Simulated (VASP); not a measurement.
# CeC (Fm-3m) in VASP: a series of runs, part 2 of 2

VASP 6.6.1. Earlier steps stand in the parts before.

**3. Single point, PBEsol (volume scaled by 1.02)**

INCAR

```
SYSTEM = CeC
ALGO = Normal ; EDIFF = 1E-6
ENCUT = 520 ; GGA = PS
ISIF = 2 ; ISMEAR = -1
LASPH = .TRUE. ; LCHARG = .FALSE.
LREAL = .FALSE. ; LWAVE = .FALSE.
NBANDS = 15 ; NELM = 100
PREC = Accurate ; SIGMA = 0.03
```

KPOINTS

```
k-points
0
G
  12 12 12
  0 0 0
```

POSCAR

```
CeC
1.0
    0.0000000000      2.6132620110      2.6132620110
    2.6132620110      0.0000000000      2.6132620110
    2.6132620110      2.6132620110      0.0000000000
Ce C
1 1
Direct
    0.0000000000      0.0000000000      0.0000000000
    0.5000000000      0.5000000000      0.5000000000
```

Potentials or basis: VASP PAW PBE potentials, release 64 (Ce, C).

Run with:

```console
> cat potpaw_PBE.64/Ce/POTCAR potpaw_PBE.64/C/POTCAR > POTCAR
> mpirun -np 1 vasp_std > vasp.out
```

OUTCAR:

```text
SYSTEM = CeC
   EDIFF = 1E-6
   ENCUT = 520
   GGA = PS
   ISIF = 2
   ISMEAR = -1
   LASPH = .TRUE.
   LREAL = .FALSE.
   NELM = 100
   PREC = Accurate

 ion  position               nearest neighbor table
   1  0.000  0.000  0.000-   2 2.61   2 2.61   2 2.61   2 2.61   2 2.61   2 2.61
   2  0.500  0.500  0.500-   1 2.61   1 2.61   1 2.61   1 2.61   1 2.61   1 2.61

  LATTYP: Found a face centered cubic cell.
 ALAT       =     5.2265240220

  Lattice vectors:

 A1 = (   0.0000000000,   2.6132620110,   2.6132620110)
 A2 = (   2.6132620110,   0.0000000000,   2.6132620110)
 A3 = (   2.6132620110,   2.6132620110,   0.0000000000)

Analysis of symmetry for initial positions (statically):
=====================================================================
 Subroutine PRICEL returns:
 Original cell was already a primitive cell.

 Routine SETGRP: Setting up the symmetry group for a
 face centered cubic supercell.

 Subroutine GETGRP returns: Found 48 space group operations
 (whereof 48 operations were pure point group operations)
 out of a pool of 48 trial point group operations.

The static configuration has the point symmetry O_h .

Analysis of symmetry for dynamics (positions and initial velocities):
=====================================================================
 Subroutine PRICEL returns:
 Original cell was already a primitive cell.

 Routine SETGRP: Setting up the symmetry group for a
 face centered cubic supercell.

 Subroutine GETGRP returns: Found 48 space group operations
 (whereof 48 operations were pure point group operations)
 out of a pool of 48 trial point group operations.

The dynamic configuration has the point symmetry O_h .

 Subroutine INISYM returns: Found 48 space group operations
 (whereof 48 operations are pure point group operations),
 and found     1 'primitive' translations

----------------------------------------------------------------------------------------

                                     Primitive cell

  volume of cell :      35.6927

  direct lattice vectors                    reciprocal lattice vectors
     0.000000000  2.613262011  2.613262011    -0.191331752  0.191331752  0.191331752
     2.613262011  0.000000000  2.613262011     0.191331752 -0.191331752  0.191331752
     2.613262011  2.613262011  0.000000000     0.191331752  0.191331752 -0.191331752

  length of vectors
     3.695710578  3.695710578  3.695710578     0.331396316  0.331396316  0.331396316

  position of ions in fractional coordinates (direct lattice)
     0.000000000  0.000000000  0.000000000
     0.500000000  0.500000000  0.500000000

  ion indices of the primitive-cell ions
   primitive index   ion index
                 1           1
                 2           2

----------------------------------------------------------------------------------------

 KPOINTS: k-points

Automatic generation of k-mesh.
 Grid dimensions read from file:
 generate k-points for:   12   12   12

 Generating k-lattice:

  Cartesian coordinates                     Fractional coordinates (reciprocal lattice)
    -0.015944313  0.015944313  0.015944313     0.083333333  0.000000000  0.000000000
     0.015944313 -0.015944313  0.015944313     0.000000000  0.083333333  0.000000000
[... 41 lines left out ...]
   number of dos      NEDOS =    301   number of ions     NIONS =      2
   total plane-waves  NPLWV =  21952
   dimension x,y,z NGX =    28 NGY =   28 NGZ =   28
   dimension x,y,z NGXF=    56 NGYF=   56 NGZF=   56
   ions per type =               1   1
   NGX,Y,Z   is equivalent  to a cutoff of  12.60, 12.60, 12.60 a.u.
   NGXF,Y,Z  is equivalent  to a cutoff of  25.19, 25.19, 25.19 a.u.
 SYSTEM =  CeC
   PREC   = accura    normal or accurate (medium, high low for compatibility)
   ISTART =      0    job   : 0-new  1-cont  2-samecut
   ICHARG =      2    charge: 1-file 2-atom 10-const
   ISPIN  =      1    spin polarized calculation?
   LNONCOLLINEAR =      F non collinear calculations
   LSORBIT =      F    spin-orbit coupling
   LASPH  =      T    aspherical Exc in radial PAW
   ENCUT  =  520.0 eV  38.22 Ry    6.18 a.u.   6.87  6.87  6.87*2*pi/ulx,y,z
   NELM   =    100;   NELMIN=  2; NELMDL= -5     # of ELM steps
   EDIFF  = 0.1E-05   stopping-criterion for ELM
   LREAL  =      F    real-space projection
   EDIFFG = 0.1E-04   stopping-criterion for IOM
   NSW    =      0    number of steps for IOM
   IBRION =     -1    ionic relax: 0-MD 1-quasi-New 2-CG
   NFREE  =      0    steps in history (QN), initial steepest desc. (CG)
   ISIF   =      2    stress and relaxation
   ISYM   =      2    0-nonsym 1-usesym 2-fastsym
   POTIM  = 0.5000    time-step for ionic-motion
   TEBEG  =    0.0;   TEEND  =   0.0 temperature during run
   PSTRESS=    0.0 pullay stress
   NELECT =      16.0000    total number of electrons
   NUPDOWN=      -1.0000    fix difference up-down
   EMIN   =  10.00;   EMAX   =-10.00  energy-range for DOS
   EFERMI =   0.00;   METHOD = LEGACY
   ISMEAR =    -1;   SIGMA  =   0.03  broadening in eV -4-tet -1-fermi 0-gaus
   EFERMI_NEDOS =   21; number of points for ismear=-14 and -15
   IALGO  =     38    algorithm
   IMIX   =      4    mixing-type and parameters
     AMIX     =   0.40;   BMIX     =  1.00
     AMIX_MAG =   1.60;   BMIX_MAG =  1.00
  volume/ion in A,a.u.               =      17.85       120.43
  Fermi-wavevector in a.u.,A,eV,Ry     =   1.252916  2.367667 21.358397  1.569798
  Thomas-Fermi vector in A             =   2.386793
   LORBIT       =      0    0 simple, 1 ext, 2 COOP (PROOUT), +10 PAW based schemes
   GGA     = PS    functional components
   LHFCALC =     F    Hartree Fock is set to
   AEXX    =    0.0000 exact exchange contribution
   IVDW    =     0    specifies the selected vdW correction
   LEPSILON=     F    determine dielectric tensor
   LRPA    =     F    only Hartree local field effects (RPA)
 non-spin polarized calculation
  energy-cutoff  :      520.00
  volume of cell :       35.69
 maximum number of plane-waves:       982
   NGX = 13   NGY = 13   NGZ = 13

 number of electron      16.0000000 magnetization

 Free energy of the ion-electron system (eV)
  ---------------------------------------------------
  ext. energy  EPLUGINS =         0.00000000
  ---------------------------------------------------
  free energy    TOTEN  =       -16.24072479 eV

  energy without entropy =      -16.23638134  energy(sigma->0) =      -16.23855307

 E-fermi :   7.0229     XC(G=0): -11.3324

 val. band max:        7.0031865970   @ k =   0.2500   0.2500   0.0000
 cond. band min:       7.0328511054   @ k =   0.4167   0.3333   0.0833
 fundamental gap:      0.0296645084
 Fermi energy:         7.0229254522

 k-point     1 :       0.0000    0.0000    0.0000
  band No.  band energies     occupation
      1     -26.9293      2.00000
      2      -8.9434      2.00000
      3      -8.9434      2.00000
      4      -8.9434      2.00000
      5      -1.9916      2.00000
      6       6.4422      2.00000
      7       6.4422      2.00000
      8       6.4422      2.00000
      9       7.2908      0.00027
     10       7.9240      0.00000
     11       7.9240      0.00000
     12       7.9240      0.00000
     13       9.2738      0.00000
     14       9.2738      0.00000
[... 401 lines left out ...]
      2     -10.4306      2.00000
      3      -9.3751      2.00000
      4      -9.1317      2.00000
      5      -0.1730      2.00000
      6       4.3985      2.00000
      7       5.5008      2.00000
      8       5.9759      2.00000
      9       7.5245      0.00000
     10       7.5518      0.00000
     11       7.5768      0.00000
     12       7.8271      0.00000
     13       7.8407      0.00000
     14       7.9027      0.00000
     15       7.9664      0.00000

 [... further k-points ...]

------------------------ aborting loop because EDIFF is reached ----------------------------------------

  FORCE on cell =-STRESS in cart. coord.  units (eV):
  Direction    XX          YY          ZZ          XY          YZ          ZX
  --------------------------------------------------------------------------------------
  -------------------------------------------------------------------------------------
  Total       -1.4656200     -1.4656200     -1.4656200      0.0000000      0.0000000      0.0000000
  in kB      -65.7889731    -65.7889731    -65.7889731      0.0000000      0.0000000      0.0000000
  external PRESSURE =     -65.7889731 kB  Pullay stress =       0.0000000 kB

 VOLUME and BASIS-vectors are now :
 -----------------------------------------------------------------------------
  energy-cutoff  :      520.00
  volume of cell :       35.69
      direct lattice vectors                 reciprocal lattice vectors
     0.000000000  2.613262011  2.613262011    -0.191331752  0.191331752  0.191331752
     2.613262011  0.000000000  2.613262011     0.191331752 -0.191331752  0.191331752
     2.613262011  2.613262011  0.000000000     0.191331752  0.191331752 -0.191331752

 POSITION                                       TOTAL-FORCE (eV/Angst)
 -----------------------------------------------------------------------------------
      0.00000      0.00000      0.00000         0.000000     -0.000000      0.000000
      2.61326      2.61326      2.61326        -0.000000      0.000000      0.000000
 -----------------------------------------------------------------------------------
    total drift:                                0.000000      0.000000      0.000000

  FREE ENERGIE OF THE ION-ELECTRON SYSTEM (eV)
  ---------------------------------------------------
  free  energy   TOTEN  =       -16.2407247937 eV

  energy  without entropy=      -16.2363813380  energy(sigma->0) =      -16.23855307
```

OSZICAR:

```text
N       E                     dE             d eps       ncg     rms          rms(c)
DAV:   1     0.115109589351E+03    0.11511E+03   -0.68115E+03  2184   0.132E+03
DAV:   2    -0.523423940381E+01   -0.12034E+03   -0.10315E+03  2643   0.201E+02
DAV:   3    -0.189409002309E+02   -0.13707E+02   -0.12625E+02  2887   0.896E+01
[... 15 lines left out ...]
DAV:  19    -0.162407488132E+02    0.80332E-04   -0.15338E-04  3373   0.127E-01    0.145E-01
DAV:  20    -0.162407385413E+02    0.10272E-04   -0.47164E-05  3256   0.743E-02    0.614E-02
DAV:  21    -0.162407280151E+02    0.10526E-04   -0.10024E-05  3170   0.349E-02    0.248E-02
DAV:  22    -0.162407253039E+02    0.27112E-05   -0.21424E-06  2560   0.190E-02    0.124E-02
DAV:  23    -0.162407247937E+02    0.51020E-06   -0.99794E-07  1885   0.113E-02
   1 F= -.16240725E+02 E0= -.16238553E+02  d E =-.434346E-02
```

It took 62 s on 1 thread of Intel Xeon Platinum 8259CL at 2.50GHz (Skylake/Cascade Lake), shared host; peak memory 0.2 GiB.

What came out:

- Free energy: -16.2407 eV
- Pressure: -6.6 GPa
- Band gap on the k mesh: none (metal or under the smearing width)

Caveat: the PAW data sets were made with another functional, which shifts forces and pressure a little; without U or exact exchange the f levels are misplaced, which can close gaps and shift moments and volumes. Spin polarisation is off, so any magnetic state and its effect on volume and gap are missing.
